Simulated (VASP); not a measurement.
# TiRe (P4/mmm) in VASP: a series of runs

TiRe is run at these levels: PBEsol; tasks: single point.

Program: VASP 6.6.1. These are calculated values, not measurements. Logs are shortened: lines on timing, memory, paths and dates and some standing lists are left out, and cuts for length are marked.

## Step 1: The cell of the first run

Symmetry: P4/mmm, No. 123, tetragonal system. Conventional cell: a = 3.087 Å, b = 3.087 Å, c = 3.118 Å, α = 90.00°, β = 90.00°, γ = 90.00°. Ti (site symmetry 4/mmm) has 8 Re at 2.68 Å and 6 Ti at 3.09 to 3.12 Å within 3.5 Å. Re (site symmetry 4/mmm) has 8 Ti at 2.68 Å and 6 Re at 3.09 to 3.12 Å within 3.5 Å.

## Step 2: Single point, PBEsol (equal xx and yy strain of -1 %)

The input, INCAR:

```
  PREC = Accurate
  ENCUT = 520
  EDIFF = 1E-6
  ISMEAR = -1
  SIGMA = 0.05
  LREAL = False
  LASPH = True
  NELM = 60
  ALGO = Normal
  ISIF = 2
  LWAVE = False
  LCHARG = False
  GGA = PS
  NBANDS = 16
```

The input, KPOINTS:

```
regular mesh
0
Gamma
  13 13 13
```

The input, POSCAR:

```
TiRe
1.0
    3.0868200000      0.0000000000      0.0000000000
    0.0000000000      3.0868200000      0.0000000000
    0.0000000000      0.0000000000      3.1180000000
Ti Re
1 1
Direct
    0.5000000000      0.5000000000      0.5000000000
    0.0000000000      0.0000000000      0.0000000000
```

Potentials or basis: VASP PAW PBE potentials, release 64 (Ti_sv, Re).

Launch:

```sh
$ cat potpaw_PBE.64/Ti_sv/POTCAR potpaw_PBE.64/Re/POTCAR > POTCAR
$ mpirun -np 1 vasp_std > vasp.out
```

OUTCAR:

```text
PREC = Accurate
   ENCUT = 520
   EDIFF = 1E-6
   ISMEAR = -1
   LREAL = False
   LASPH = True
   NELM = 60
   ISIF = 2
   GGA = PS

 ion  position               nearest neighbor table
   1  0.500  0.500  0.500-   2 2.68   2 2.68   2 2.68   2 2.68   2 2.68   2 2.68   2 2.68   2 2.68

   2  0.000  0.000  0.000-   1 2.68   1 2.68   1 2.68   1 2.68   1 2.68   1 2.68   1 2.68   1 2.68

  LATTYP: Found a simple tetragonal cell.
 ALAT       =     3.0868200000
 C/A-ratio  =     1.0101010101

  Lattice vectors:

 A1 = (   3.0868200000,   0.0000000000,   0.0000000000)
 A2 = (   0.0000000000,   3.0868200000,   0.0000000000)
 A3 = (   0.0000000000,   0.0000000000,   3.1180000000)

Analysis of symmetry for initial positions (statically):
=====================================================================
 Subroutine PRICEL returns:
 Original cell was already a primitive cell.

 Routine SETGRP: Setting up the symmetry group for a
 simple tetragonal supercell.

 Subroutine GETGRP returns: Found 16 space group operations
 (whereof 16 operations were pure point group operations)
 out of a pool of 16 trial point group operations.

The static configuration has the point symmetry D_4h.

Analysis of symmetry for dynamics (positions and initial velocities):
=====================================================================
 Subroutine PRICEL returns:
 Original cell was already a primitive cell.

 Routine SETGRP: Setting up the symmetry group for a
 simple tetragonal supercell.

 Subroutine GETGRP returns: Found 16 space group operations
 (whereof 16 operations were pure point group operations)
 out of a pool of 16 trial point group operations.

The dynamic configuration has the point symmetry D_4h.

 Subroutine INISYM returns: Found 16 space group operations
 (whereof 16 operations are pure point group operations),
 and found     1 'primitive' translations

----------------------------------------------------------------------------------------

                                     Primitive cell

  volume of cell :      29.7097

  direct lattice vectors                    reciprocal lattice vectors
     3.086820000  0.000000000  0.000000000     0.323957989  0.000000000  0.000000000
     0.000000000  3.086820000  0.000000000     0.000000000  0.323957989  0.000000000
     0.000000000  0.000000000  3.118000000     0.000000000  0.000000000  0.320718409

  length of vectors
     3.086820000  3.086820000  3.118000000     0.323957989  0.323957989  0.320718409

  position of ions in fractional coordinates (direct lattice)
     0.500000000  0.500000000  0.500000000
     0.000000000  0.000000000  0.000000000

  ion indices of the primitive-cell ions
   primitive index   ion index
                 1           1
                 2           2

----------------------------------------------------------------------------------------

 KPOINTS: regular mesh

Automatic generation of k-mesh.
 Grid dimensions read from file:
 generate k-points for:   13   13   13

 Generating k-lattice:

  Cartesian coordinates                     Fractional coordinates (reciprocal lattice)
     0.024919845  0.000000000  0.000000000     0.076923077  0.000000000  0.000000000
     0.000000000  0.024919845  0.000000000     0.000000000  0.076923077  0.000000000
     0.000000000  0.000000000  0.024670647     0.000000000  0.000000000  0.076923077

  Length of vectors
     0.024919845  0.024919845  0.024670647

  Shift w.r.t. Gamma in fractional coordinates (k-lattice)
     0.000000000  0.000000000  0.000000000

 Subroutine IBZKPT returns following result:
 ===========================================

 Found    196 irreducible k-points:

 Following reciprocal coordinates:
            Coordinates               Weight
  0.000000  0.000000  0.000000      1.000000
  0.076923  0.000000  0.000000      4.000000
  0.153846  0.000000  0.000000      4.000000
  0.230769  0.000000  0.000000      4.000000
  0.307692  0.000000  0.000000      4.000000
  0.384615  0.000000  0.000000      4.000000
[... 16 lines left out ...]
  0.307692  0.307692  0.000000      4.000000
  0.384615  0.307692  0.000000      8.000000
 [... further k-points ...]
   k-points           NKPTS =    196   k-points in BZ     NKDIM =    196   number of bands    NBANDS=     16
   number of dos      NEDOS =    301   number of ions     NIONS =      2
   total plane-waves  NPLWV =  13824
   dimension x,y,z NGX =    24 NGY =   24 NGZ =   24
   dimension x,y,z NGXF=    48 NGYF=   48 NGZF=   48
   ions per type =               1   1
   NGX,Y,Z   is equivalent  to a cutoff of  12.93, 12.93, 12.80 a.u.
   NGXF,Y,Z  is equivalent  to a cutoff of  25.85, 25.85, 25.59 a.u.
 SYSTEM =  unknown system
   PREC   = accura    normal or accurate (medium, high low for compatibility)
   ISTART =      0    job   : 0-new  1-cont  2-samecut
   ICHARG =      2    charge: 1-file 2-atom 10-const
   ISPIN  =      1    spin polarized calculation?
   LNONCOLLINEAR =      F non collinear calculations
   LSORBIT =      F    spin-orbit coupling
   LASPH  =      T    aspherical Exc in radial PAW
   ENCUT  =  520.0 eV  38.22 Ry    6.18 a.u.   5.74  5.74  5.80*2*pi/ulx,y,z
   NELM   =     60;   NELMIN=  2; NELMDL= -5     # of ELM steps
   EDIFF  = 0.1E-05   stopping-criterion for ELM
   LREAL  =      F    real-space projection
   EDIFFG = 0.1E-04   stopping-criterion for IOM
   NSW    =      0    number of steps for IOM
   IBRION =     -1    ionic relax: 0-MD 1-quasi-New 2-CG
   NFREE  =      0    steps in history (QN), initial steepest desc. (CG)
   ISIF   =      2    stress and relaxation
   ISYM   =      2    0-nonsym 1-usesym 2-fastsym
   POTIM  = 0.5000    time-step for ionic-motion
   TEBEG  =    0.0;   TEEND  =   0.0 temperature during run
   PSTRESS=    0.0 pullay stress
   NELECT =      19.0000    total number of electrons
   NUPDOWN=      -1.0000    fix difference up-down
   EMIN   =  10.00;   EMAX   =-10.00  energy-range for DOS
   EFERMI =   0.00;   METHOD = LEGACY
   ISMEAR =    -1;   SIGMA  =   0.05  broadening in eV -4-tet -1-fermi 0-gaus
   EFERMI_NEDOS =   21; number of points for ismear=-14 and -15
   IALGO  =     38    algorithm
   IMIX   =      4    mixing-type and parameters
     AMIX     =   0.40;   BMIX     =  1.00
     AMIX_MAG =   1.60;   BMIX_MAG =  1.00
  volume/ion in A,a.u.               =      14.85       100.25
  Fermi-wavevector in a.u.,A,eV,Ry     =   1.410457  2.665377 27.067272  1.989388
  Thomas-Fermi vector in A             =   2.532409
   LORBIT       =      0    0 simple, 1 ext, 2 COOP (PROOUT), +10 PAW based schemes
   GGA     = PS    functional components
   LHFCALC =     F    Hartree Fock is set to
   AEXX    =    0.0000 exact exchange contribution
   IVDW    =     0    specifies the selected vdW correction
   LEPSILON=     F    determine dielectric tensor
   LRPA    =     F    only Hartree local field effects (RPA)
 non-spin polarized calculation
  energy-cutoff  :      520.00
  volume of cell :       29.71
 maximum number of plane-waves:       816
 NGX is ok and might be reduce to    24
   NGX = 11   NGY = 11   NGZ = 11

 number of electron      19.0000002 magnetization

 Free energy of the ion-electron system (eV)
  ---------------------------------------------------
  ext. energy  EPLUGINS =         0.00000000
  ---------------------------------------------------
  free energy    TOTEN  =       -22.51855395 eV

  energy without entropy =      -22.50706725  energy(sigma->0) =      -22.51281060

 E-fermi :   8.2253     XC(G=0): -13.1105

 val. band max:        8.2238895571   @ k =   0.2308   0.2308   0.0769
 cond. band min:       8.2264262728   @ k =   0.2308   0.0000   0.3077
 fundamental gap:      0.0025367157
 Fermi energy:         8.2253060025

 k-point     1 :       0.0000    0.0000    0.0000
  band No.  band energies     occupation
      1     -47.5675      2.00000
      2     -23.8445      2.00000
      3     -23.8332      2.00000
      4     -23.8332      2.00000
      5       0.4977      2.00000
      6       3.9378      2.00000
[... 8 lines left out ...]
     15      13.1338      0.00000
     16      17.7035      0.00000

 k-point     2 :       0.0769    0.0000    0.0000
  band No.  band energies     occupation
      1     -47.5659      2.00000
      2     -23.8479      2.00000
      3     -23.8443      2.00000
      4     -23.8330      2.00000
      5       0.6298      2.00000
      6       4.0076      2.00000
[... 8 lines left out ...]
     15      13.0466      0.00000
     16      17.5477      0.00000

 k-point     3 :       0.1538    0.0000    0.0000
  band No.  band energies     occupation
      1     -47.5617      2.00000
      2     -23.8882      2.00000
      3     -23.8437      2.00000
      4     -23.8323      2.00000
      5       1.0129      2.00000
      6       4.2039      2.00000
[... 8 lines left out ...]
     15      12.7956      0.00000
     16      16.4684      0.00000

 k-point     4 :       0.2308    0.0000    0.0000
  band No.  band energies     occupation
      1     -47.5556      2.00000
      2     -23.9448      2.00000
      3     -23.8429      2.00000
      4     -23.8313      2.00000
      5       1.6058      2.00000
      6       4.5185      2.00000
[... 8 lines left out ...]
     15      12.4117      0.00000
     16      15.1836      0.00000

 k-point     5 :       0.3077    0.0000    0.0000
  band No.  band energies     occupation
      1     -47.5492      2.00000
      2     -24.0042      2.00000
      3     -23.8420      2.00000
      4     -23.8302      2.00000
      5       2.3334      2.00000
      6       4.9294      2.00000
[... 8 lines left out ...]
     15      11.9408      0.00000
     16      13.9922      0.00000

 k-point     6 :       0.3846    0.0000    0.0000
  band No.  band energies     occupation
      1     -47.5439      2.00000
      2     -24.0531      2.00000
      3     -23.8413      2.00000
      4     -23.8294      2.00000
      5       3.0672      2.00000
      6       5.3831      2.00000
[... 8 lines left out ...]
     15      11.9600      0.00000
     16      13.1280      0.00000

 k-point     7 :       0.4615    0.0000    0.0000
  band No.  band energies     occupation
      1     -47.5409      2.00000
      2     -24.0805      2.00000
      3     -23.8409      2.00000
      4     -23.8289      2.00000
      5       3.5810      2.00000
      6       5.6185      2.00000
[... 8 lines left out ...]
     15      11.9547      0.00000
     16      12.7575      0.00000

 k-point     8 :       0.0769    0.0769    0.0000
  band No.  band energies     occupation
      1     -47.5644      2.00000
      2     -23.8503      2.00000
      3     -23.8445      2.00000
      4     -23.8440      2.00000
      5       0.7599      2.00000
      6       4.0861      2.00000
[... 8 lines left out ...]
     15      13.1673      0.00000
     16      17.8402      0.00000

 k-point     9 :       0.1538    0.0769    0.0000
  band No.  band energies     occupation
      1     -47.5603      2.00000
      2     -23.8879      2.00000
      3     -23.8456      2.00000
      4     -23.8432      2.00000
      5       1.1364      2.00000
      6       4.2832      2.00000
[... 8 lines left out ...]
     15      13.0619      0.00000
     16      16.8494      0.00000
[... 172 lines left out ...]
 k-point    19 :       0.2308    0.2308    0.0000
  band No.  band energies     occupation
      1     -47.5459      2.00000
      2     -23.9448      2.00000
      3     -23.9189      2.00000
      4     -23.8368      2.00000
      5       2.4971      2.00000
      6       4.8696      2.00000
[... 8 lines left out ...]
     15      13.3952      0.00000
     16      16.3829      0.00000

 k-point    20 :       0.3077    0.2308    0.0000
  band No.  band energies     occupation
      1     -47.5406      2.00000
      2     -23.9879      2.00000
      3     -23.9226      2.00000
      4     -23.8335      2.00000
      5       3.0219      2.00000
      6       4.9560      2.00000
[... 8 lines left out ...]
     15      13.3335      0.00000
     16      15.3244      0.00000

 k-point    21 :       0.3846    0.2308    0.0000
  band No.  band energies     occupation
      1     -47.5362      2.00000
      2     -24.0304      2.00000
      3     -23.9185      2.00000
      4     -23.8307      2.00000
      5       3.5106      2.00000
      6       4.9211      2.00000
[... 8 lines left out ...]
     15      13.0462      0.00000
     16      14.0175      0.00000

 k-point    22 :       0.4615    0.2308    0.0000
  band No.  band energies     occupation
      1     -47.5337      2.00000
      2     -24.0546      2.00000
      3     -23.9159      2.00000
      4     -23.8292      2.00000
      5       3.8501      2.00000
      6       4.8000      2.00000
[... 8 lines left out ...]
     15      12.6080      0.00000
     16      12.9607      0.00000

 k-point    23 :       0.3077    0.3077    0.0000
  band No.  band energies     occupation
      1     -47.5359      2.00000
      2     -23.9869      2.00000
      3     -23.9641      2.00000
      4     -23.8289      2.00000
      5       3.3502      2.00000
      6       4.7916      2.00000
[... 8 lines left out ...]
     15      13.5408      0.00000
     16      15.0647      0.00000

 k-point    24 :       0.3846    0.3077    0.0000
  band No.  band energies     occupation
      1     -47.5320      2.00000
      2     -24.0184      2.00000
      3     -23.9660      2.00000
      4     -23.8250      2.00000
      5       3.6174      2.00000
      6       4.5660      2.00000
[... 8 lines left out ...]
     15      13.4803      0.00000
     16      14.0546      0.00000

 [... further k-points ...]

------------------------ aborting loop because EDIFF is reached ----------------------------------------

  FORCE on cell =-STRESS in cart. coord.  units (eV):
  Direction    XX          YY          ZZ          XY          YZ          ZX
  --------------------------------------------------------------------------------------
  -------------------------------------------------------------------------------------
  Total       -0.5065807     -0.5065807     -0.8580120      0.0000000      0.0000000     -0.0000000
  in kB      -27.3187314    -27.3187314    -46.2706109      0.0000000      0.0000000     -0.0000000
  external PRESSURE =     -33.6360246 kB  Pullay stress =       0.0000000 kB

 VOLUME and BASIS-vectors are now :
 -----------------------------------------------------------------------------
  energy-cutoff  :      520.00
  volume of cell :       29.71
      direct lattice vectors                 reciprocal lattice vectors
     3.086820000  0.000000000  0.000000000     0.323957989  0.000000000  0.000000000
     0.000000000  3.086820000  0.000000000     0.000000000  0.323957989  0.000000000
     0.000000000  0.000000000  3.118000000     0.000000000  0.000000000  0.320718409

 POSITION                                       TOTAL-FORCE (eV/Angst)
 -----------------------------------------------------------------------------------
      1.54341      1.54341      1.55900         0.000000      0.000000      0.000000
      0.00000      0.00000      0.00000         0.000000      0.000000      0.000000
 -----------------------------------------------------------------------------------
    total drift:                                0.000000      0.000000     -0.000000

  FREE ENERGIE OF THE ION-ELECTRON SYSTEM (eV)
  ---------------------------------------------------
  free  energy   TOTEN  =       -22.5185539461 eV

  energy  without entropy=      -22.5070672529  energy(sigma->0) =      -22.51281060
```

Run time: 1.7 min. Hardware: 1 thread of AMD EPYC 7R13, shared host; peak memory 0.22 GiB.

Results:

| Item | Value |
| --- | --- |
| Free energy | -22.5186 eV |
| Pressure | -3.4 GPa |
| Band gap on the k mesh | zero (an odd number of electrons rules out a gap without spin polarisation) |

Levels at points of the mesh, in eV from the Fermi level:
```csv
k point,band 7,band 8,band 9,band 10,band 11,band 12,band 13,band 14
"(0.00, 0.00, 0.00)",-4.27,-0.05,-0.05,0.05,2.90,3.03,4.88,4.91
```

Caveat: the cell differs from its parent crystal (equal xx and yy strain of -1 %); the cell stands under tension; the PAW data sets were made with another functional, which shifts forces and pressure a little; spin-orbit coupling is left out, which moves the levels of the heavy elements.

[end of part 1 of 3]
